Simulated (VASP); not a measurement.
# Rb3Cd (Fm-3m) in VASP: a series of runs

Runs on Rb3Cd. Level: PBEsol. Tasks: single point, relaxation of cell and atoms.

All numbers are computed with VASP 6.6.1; they aren't measurements. Logs are shortened: lines on timing, memory, paths and dates and some standing lists are left out, and cuts for length are marked.

## Step 1: The cell of the first run

Symmetry: Fm-3m, No. 225, cubic system. Conventional cell: a = 9.681 Å, b = 9.681 Å, c = 9.681 Å, α = 90.00°, β = 90.00°, γ = 90.00°. Within 5.5 Å of Rb (site symmetry -43m) lie 10 Rb at 4.19 to 4.84 Å and 4 Cd at 4.19 Å. Rb (site symmetry m-3m) has 8 Rb at 4.19 Å and 6 Cd at 4.84 Å within 5.5 Å. Cd (site symmetry m-3m) has 14 Rb at 4.19 to 4.84 Å within 5.5 Å.

## Step 2: Single point, PBEsol

File INCAR:

```
ALGO     = Normal         # electronic algorithm
EDIFF    = 1E-7           # SCF threshold, eV
ENCUT    = 520            # plane-wave cutoff, eV
GGA      = PS             # functional
ISIF     = 2              # what is computed and relaxed
ISMEAR   = -1             # smearing method
LASPH    = T              # aspherical terms in the spheres
LCHARG   = F              # write CHGCAR
LREAL    = F              # projectors in reciprocal space
LWAVE    = F              # write WAVECAR
NBANDS   = 28             # bands
NELM     = 60             # most SCF steps
PREC     = Accurate       # precision mode
SIGMA    = 0.02           # smearing width, eV
```

File KPOINTS:

```
k-points
0
Gamma
  7 7 7
```

File POSCAR:

```
Rb3Cd
1.0
    0.0000000000      4.8402638094      4.8402638094
    4.8402638094      0.0000000000      4.8402638094
    4.8402638094      4.8402638094      0.0000000000
Rb Cd
3 1
Direct
    0.2500000000      0.2500000000      0.2500000000
    0.7500000000      0.7500000000      0.7500000000
    0.5000000000      0.5000000000      0.5000000000
    0.0000000000      0.0000000000      0.0000000000
```

Potentials or basis: VASP PAW PBE potentials, release 64 (Rb_sv, Cd).

Command:

```
$ cat potpaw_PBE.64/Rb_sv/POTCAR potpaw_PBE.64/Cd/POTCAR > POTCAR
$ mpirun -np 1 vasp_std > vasp.out
```

OUTCAR:

```text
EDIFF = 1E-7
   ENCUT = 520
   GGA = PS
   ISIF = 2
   ISMEAR = -1
   LASPH = T
   LREAL = F
   NELM = 60
   PREC = Accurate

 ion  position               nearest neighbor table
   1  0.250  0.250  0.250-   4 4.19   4 4.19   4 4.19   3 4.19   4 4.19   3 4.19   3 4.19   3 4.19
                             2 4.84   2 4.84   2 4.84   2 4.84   2 4.84   2 4.84
   2  0.750  0.750  0.750-   3 4.19   3 4.19   3 4.19   3 4.19   4 4.19   4 4.19   4 4.19   4 4.19
                             1 4.84   1 4.84   1 4.84   1 4.84   1 4.84   1 4.84
   3  0.500  0.500  0.500-   1 4.19   1 4.19   1 4.19   1 4.19   2 4.19   2 4.19   2 4.19   2 4.19

   4  0.000  0.000  0.000-   2 4.19   2 4.19   2 4.19   1 4.19   2 4.19   1 4.19   1 4.19   1 4.19

  LATTYP: Found a face centered cubic cell.
 ALAT       =     9.6805276188

  Lattice vectors:

 A1 = (   0.0000000000,   4.8402638094,   4.8402638094)
 A2 = (   4.8402638094,   0.0000000000,   4.8402638094)
 A3 = (   4.8402638094,   4.8402638094,   0.0000000000)

Analysis of symmetry for initial positions (statically):
=====================================================================
 Subroutine PRICEL returns:
 Original cell was already a primitive cell.

 Routine SETGRP: Setting up the symmetry group for a
 face centered cubic supercell.

 Subroutine GETGRP returns: Found 48 space group operations
 (whereof 48 operations were pure point group operations)
 out of a pool of 48 trial point group operations.

The static configuration has the point symmetry O_h .

Analysis of symmetry for dynamics (positions and initial velocities):
=====================================================================
 Subroutine PRICEL returns:
 Original cell was already a primitive cell.

 Routine SETGRP: Setting up the symmetry group for a
 face centered cubic supercell.

 Subroutine GETGRP returns: Found 48 space group operations
 (whereof 48 operations were pure point group operations)
 out of a pool of 48 trial point group operations.

The dynamic configuration has the point symmetry O_h .

 Subroutine INISYM returns: Found 48 space group operations
 (whereof 48 operations are pure point group operations),
 and found     1 'primitive' translations

----------------------------------------------------------------------------------------

                                     Primitive cell

  volume of cell :     226.7969

  direct lattice vectors                    reciprocal lattice vectors
     0.000000000  4.840263809  4.840263809    -0.103300155  0.103300155  0.103300155
     4.840263809  0.000000000  4.840263809     0.103300155 -0.103300155  0.103300155
     4.840263809  4.840263809  0.000000000     0.103300155  0.103300155 -0.103300155

  length of vectors
     6.845166725  6.845166725  6.845166725     0.178921116  0.178921116  0.178921116

  position of ions in fractional coordinates (direct lattice)
     0.250000000  0.250000000  0.250000000
     0.750000000  0.750000000  0.750000000
     0.500000000  0.500000000  0.500000000
     0.000000000  0.000000000  0.000000000

  ion indices of the primitive-cell ions
   primitive index   ion index
                 1           1
                 2           2
                 3           3
                 4           4

----------------------------------------------------------------------------------------

 KPOINTS: k-points

Automatic generation of k-mesh.
 Grid dimensions read from file:
 generate k-points for:    7    7    7

 Generating k-lattice:

  Cartesian coordinates                     Fractional coordinates (reciprocal lattice)
    -0.014757165  0.014757165  0.014757165     0.142857143  0.000000000  0.000000000
     0.014757165 -0.014757165  0.014757165     0.000000000  0.142857143  0.000000000
     0.014757165  0.014757165 -0.014757165     0.000000000  0.000000000  0.142857143

  Length of vectors
     0.025560159  0.025560159  0.025560159

  Shift w.r.t. Gamma in fractional coordinates (k-lattice)
     0.000000000  0.000000000  0.000000000

 Subroutine IBZKPT returns following result:
 ===========================================

 Found     20 irreducible k-points:

 Following reciprocal coordinates:
            Coordinates               Weight
  0.000000  0.000000  0.000000      1.000000
  0.142857  0.000000  0.000000      8.000000
  0.285714  0.000000  0.000000      8.000000
  0.428571  0.000000  0.000000      8.000000
  0.142857  0.142857  0.000000      6.000000
  0.285714  0.142857  0.000000     24.000000
[... 12 lines left out ...]
 -0.428571  0.428571  0.142857     24.000000
 -0.285714  0.428571  0.142857     24.000000
   k-points           NKPTS =     20   k-points in BZ     NKDIM =     20   number of bands    NBANDS=     28
   number of dos      NEDOS =    301   number of ions     NIONS =      4
   total plane-waves  NPLWV = 157464
   dimension x,y,z NGX =    54 NGY =   54 NGZ =   54
   dimension x,y,z NGXF=   108 NGYF=  108 NGZF=  108
   ions per type =               3   1
   NGX,Y,Z   is equivalent  to a cutoff of  13.11, 13.11, 13.11 a.u.
   NGXF,Y,Z  is equivalent  to a cutoff of  26.23, 26.23, 26.23 a.u.
 SYSTEM =  unknown system
   PREC   = accura    normal or accurate (medium, high low for compatibility)
   ISTART =      0    job   : 0-new  1-cont  2-samecut
   ICHARG =      2    charge: 1-file 2-atom 10-const
   ISPIN  =      1    spin polarized calculation?
   LNONCOLLINEAR =      F non collinear calculations
   LSORBIT =      F    spin-orbit coupling
   LASPH  =      T    aspherical Exc in radial PAW
   ENCUT  =  520.0 eV  38.22 Ry    6.18 a.u.  12.73 12.73 12.73*2*pi/ulx,y,z
   NELM   =     60;   NELMIN=  2; NELMDL= -5     # of ELM steps
   EDIFF  = 0.1E-06   stopping-criterion for ELM
   LREAL  =      F    real-space projection
   EDIFFG = 0.1E-05   stopping-criterion for IOM
   NSW    =      0    number of steps for IOM
   IBRION =     -1    ionic relax: 0-MD 1-quasi-New 2-CG
   NFREE  =      0    steps in history (QN), initial steepest desc. (CG)
   ISIF   =      2    stress and relaxation
   ISYM   =      2    0-nonsym 1-usesym 2-fastsym
   POTIM  = 0.5000    time-step for ionic-motion
   TEBEG  =    0.0;   TEEND  =   0.0 temperature during run
   PSTRESS=    0.0 pullay stress
   NELECT =      39.0000    total number of electrons
   NUPDOWN=      -1.0000    fix difference up-down
   EMIN   =  10.00;   EMAX   =-10.00  energy-range for DOS
   EFERMI =   0.00;   METHOD = LEGACY
   ISMEAR =    -1;   SIGMA  =   0.02  broadening in eV -4-tet -1-fermi 0-gaus
   EFERMI_NEDOS =   21; number of points for ismear=-14 and -15
   IALGO  =     38    algorithm
   IMIX   =      4    mixing-type and parameters
     AMIX     =   0.40;   BMIX     =  1.00
     AMIX_MAG =   1.60;   BMIX_MAG =  1.00
  volume/ion in A,a.u.               =      56.70       382.63
  Fermi-wavevector in a.u.,A,eV,Ry     =   0.910369  1.720347 11.276117  0.828771
  Thomas-Fermi vector in A             =   2.034523
   LORBIT       =      0    0 simple, 1 ext, 2 COOP (PROOUT), +10 PAW based schemes
   GGA     = PS    functional components
   LHFCALC =     F    Hartree Fock is set to
   AEXX    =    0.0000 exact exchange contribution
   IVDW    =     0    specifies the selected vdW correction
   LEPSILON=     F    determine dielectric tensor
   LRPA    =     F    only Hartree local field effects (RPA)
 non-spin polarized calculation
  energy-cutoff  :      520.00
  volume of cell :      226.80
 maximum number of plane-waves:      6133
 NGX is ok and might be reduce to    54
   NGX = 25   NGY = 25   NGZ = 25

 number of electron      38.9999994 magnetization

 Free energy of the ion-electron system (eV)
  ---------------------------------------------------
  ext. energy  EPLUGINS =         0.00000000
  ---------------------------------------------------
  free energy    TOTEN  =        -3.87526352 eV

  energy without entropy =       -3.86926645  energy(sigma->0) =       -3.87226498

 E-fermi :   0.7928     XC(G=0):  -6.8380

 val. band max:        0.7889140456   @ k =  -0.4286   0.4286   0.1429
 cond. band min:       0.8066965011   @ k =  -0.4286   0.1429   0.0000
 fundamental gap:      0.0177824555
 Fermi energy:         0.7927548690

 k-point     1 :       0.0000    0.0000    0.0000
  band No.  band energies     occupation
      1     -28.2503      2.00000
      2     -27.8553      2.00000
      3     -27.8492      2.00000
      4     -12.3853      2.00000
      5     -12.3853      2.00000
      6     -12.3853      2.00000
[... 20 lines left out ...]
     27       2.9575      0.00000
     28       4.8099      0.00000

 k-point     2 :       0.1429    0.0000    0.0000
  band No.  band energies     occupation
      1     -28.2501      2.00000
      2     -27.8551      2.00000
      3     -27.8495      2.00000
      4     -12.3880      2.00000
      5     -12.3880      2.00000
      6     -12.3869      2.00000
[... 20 lines left out ...]
     27       2.9859      0.00000
     28       4.3258      0.00000

 k-point     3 :       0.2857    0.0000    0.0000
  band No.  band energies     occupation
      1     -28.2498      2.00000
      2     -27.8545      2.00000
      3     -27.8505      2.00000
      4     -12.3938      2.00000
      5     -12.3938      2.00000
      6     -12.3890      2.00000
[... 20 lines left out ...]
     27       3.1546      0.00000
     28       3.7640      0.00000

 k-point     4 :       0.4286    0.0000    0.0000
  band No.  band energies     occupation
      1     -28.2495      2.00000
      2     -27.8534      2.00000
      3     -27.8519      2.00000
      4     -12.3983      2.00000
      5     -12.3983      2.00000
      6     -12.3893      2.00000
[... 20 lines left out ...]
     27       3.2218      0.00000
     28       4.4201      0.00000

 k-point     5 :       0.1429    0.1429    0.0000
  band No.  band energies     occupation
      1     -28.2501      2.00000
      2     -27.8551      2.00000
      3     -27.8496      2.00000
      4     -12.3915      2.00000
      5     -12.3915      2.00000
      6     -12.3824      2.00000
[... 20 lines left out ...]
     27       3.0818      0.00000
     28       4.5434      0.00000

 k-point     6 :       0.2857    0.1429    0.0000
  band No.  band energies     occupation
      1     -28.2498      2.00000
      2     -27.8547      2.00000
      3     -27.8504      2.00000
      4     -12.3978      2.00000
      5     -12.3967      2.00000
      6     -12.3823      2.00000
[... 339 lines left out ...]
      5     -12.4004      2.00000
      6     -12.3824      2.00000
[... 20 lines left out ...]
     27       3.5351      0.00000
     28       3.9586      0.00000

 k-point    18 :      -0.4286    0.2857    0.1429
  band No.  band energies     occupation
      1     -28.2493      2.00000
      2     -27.8533      2.00000
      3     -27.8522      2.00000
      4     -12.4091      2.00000
      5     -12.3966      2.00000
      6     -12.3883      2.00000
[... 20 lines left out ...]
     27       3.6416      0.00000
     28       3.8482      0.00000

 k-point    19 :      -0.4286    0.4286    0.1429
  band No.  band energies     occupation
      1     -28.2492      2.00000
      2     -27.8537      2.00000
      3     -27.8520      2.00000
      4     -12.4157      2.00000
      5     -12.4060      2.00000
      6     -12.3760      2.00000
[... 20 lines left out ...]
     27       3.9024      0.00000
     28       3.9857      0.00000

 k-point    20 :      -0.2857    0.4286    0.1429
  band No.  band energies     occupation
      1     -28.2492      2.00000
      2     -27.8530      2.00000
      3     -27.8527      2.00000
      4     -12.4156      2.00000
      5     -12.3970      2.00000
      6     -12.3858      2.00000
[... 20 lines left out ...]
     27       3.7748      0.00000
     28       4.0928      0.00000

------------------------ aborting loop because EDIFF is reached ----------------------------------------

  FORCE on cell =-STRESS in cart. coord.  units (eV):
  Direction    XX          YY          ZZ          XY          YZ          ZX
  --------------------------------------------------------------------------------------
  -------------------------------------------------------------------------------------
  Total       -0.0054702     -0.0054702     -0.0054702      0.0000000      0.0000000      0.0000000
  in kB       -0.0386433     -0.0386433     -0.0386433      0.0000000      0.0000000      0.0000000
  external PRESSURE =      -0.0386433 kB  Pullay stress =       0.0000000 kB

 VOLUME and BASIS-vectors are now :
 -----------------------------------------------------------------------------
  energy-cutoff  :      520.00
  volume of cell :      226.80
      direct lattice vectors                 reciprocal lattice vectors
     0.000000000  4.840263809  4.840263809    -0.103300155  0.103300155  0.103300155
     4.840263809  0.000000000  4.840263809     0.103300155 -0.103300155  0.103300155
     4.840263809  4.840263809  0.000000000     0.103300155  0.103300155 -0.103300155

 POSITION                                       TOTAL-FORCE (eV/Angst)
 -----------------------------------------------------------------------------------
      2.42013      2.42013      2.42013        -0.000000     -0.000000     -0.000000
      7.26040      7.26040      7.26040         0.000000      0.000000      0.000000
      4.84026      4.84026      4.84026        -0.000000     -0.000000     -0.000000
      0.00000      0.00000      0.00000        -0.000000     -0.000000     -0.000000
 -----------------------------------------------------------------------------------
    total drift:                                0.000000      0.000000     -0.000000

  FREE ENERGIE OF THE ION-ELECTRON SYSTEM (eV)
  ---------------------------------------------------
  free  energy   TOTEN  =        -3.8752635170 eV

  energy  without entropy=       -3.8692664492  energy(sigma->0) =       -3.87226498
```

Wall time 4 min (1 thread of Oxide Virtual Turin-like, shared host); peak memory 0.4 GiB.

Results:

- Free energy: -3.8753 eV
- Pressure: 0.0 GPa
- Band gap on the k mesh: zero (an odd number of electrons rules out a gap without spin polarisation)

Levels at points of the mesh, in eV from the Fermi level:
```csv
k point,band 17,band 18,band 19,band 20,band 21,band 22
"(0.00, 0.00, 0.00)",-8.69,-3.91,0.33,0.54,0.54,0.54
```

Caveat: the PAW data sets were made with another functional, which shifts forces and pressure a little.

## Step 3: Relaxation of cell and atoms, PBEsol

This run uses another cell than the first one, of 62.54 Å³/atom.

File INCAR:

```
  PREC = Accurate
  ENCUT = 600
  EDIFF = 1E-6
  ISMEAR = -1
  SIGMA = 0.02
  LREAL = F
  LASPH = T
  NELM = 60
  ALGO = Normal
  ISIF = 3
  LWAVE = F
  LCHARG = F
  GGA = PS
  IBRION = 2
  NSW = 60
  EDIFFG = -0.03
```

File KPOINTS:

```
Automatic mesh
0
Gamma
  7 7 7
```

File POSCAR:

```
Rb3Cd
1.0
    0.0000000000      5.0010100000      5.0010100000
    5.0010100000      0.0000000000      5.0010100000
    5.0010100000      5.0010100000      0.0000000000
Rb Cd
3 1
Direct
    0.2500000000      0.2500000000      0.2500000000
    0.7500000000      0.7500000000      0.7500000000
    0.5000000000      0.5000000000      0.5000000000
    0.0000000000      0.0000000000      0.0000000000
```

Potentials or basis: VASP PAW PBE potentials, release 64 (Rb_sv, Cd).

Command:

```
$ cat potpaw_PBE.64/Rb_sv/POTCAR potpaw_PBE.64/Cd/POTCAR > POTCAR
$ mpirun -np 1 vasp_std > vasp.out
```

Run time: 12 min. Hardware: 1 thread of Oxide Virtual Turin-like, shared host; peak memory 0.58 GiB.

It converged, with:

| Item | Value |
| --- | --- |
| Free energy | -3.8771 eV |
| Relaxed volume | 56.41 Å³/atom |
| Relaxed cell | a = 6.834 Å, b = 6.834 Å, c = 6.834 Å, α = 60.00°, β = 60.00°, γ = 60.00° |
| Space group after relaxing (to 0.1 Å) | Fm-3m (No. 225) |
| Energy gained by relaxing | 7.2 meV/atom |
| Ionic steps | 4 |
| Pressure after relaxing | 0.0 GPa |
| Band gap on the k mesh | zero (an odd number of electrons rules out a gap without spin polarisation) |

Step by step:
```tsv
step	energy change (eV)	largest force (eV/Å)	pressure (GPa)	volume (Å³)
1	0.0000	0.0000	-0.35	250.15
2	-0.0101	0.0000	-0.30	245.19
3	-0.0275	0.0000	-0.09	230.98
4	-0.0288	0.0000	0.01	225.64
```

Final structure:
```
Rb Cd
1.0
     0.00000    4.83205    4.83205
     4.83205    0.00000    4.83205
     4.83205    4.83205    0.00000
Rb Cd
3 1
Cartesian
  2.4160 2.4160 2.4160
  7.2481 7.2481 7.2481
  4.8320 4.8320 4.8320
  4.8320 4.8320 9.6641
```

Levels at points of the mesh, in eV from the Fermi level:
```csv
k point,band 17,band 18,band 19,band 20,band 21,band 22
"(0.00, 0.00, 0.00)",-8.69,-3.92,0.35,0.54,0.54,0.54
```

Caveat: the PAW data sets were made with another functional, which shifts forces and pressure a little.
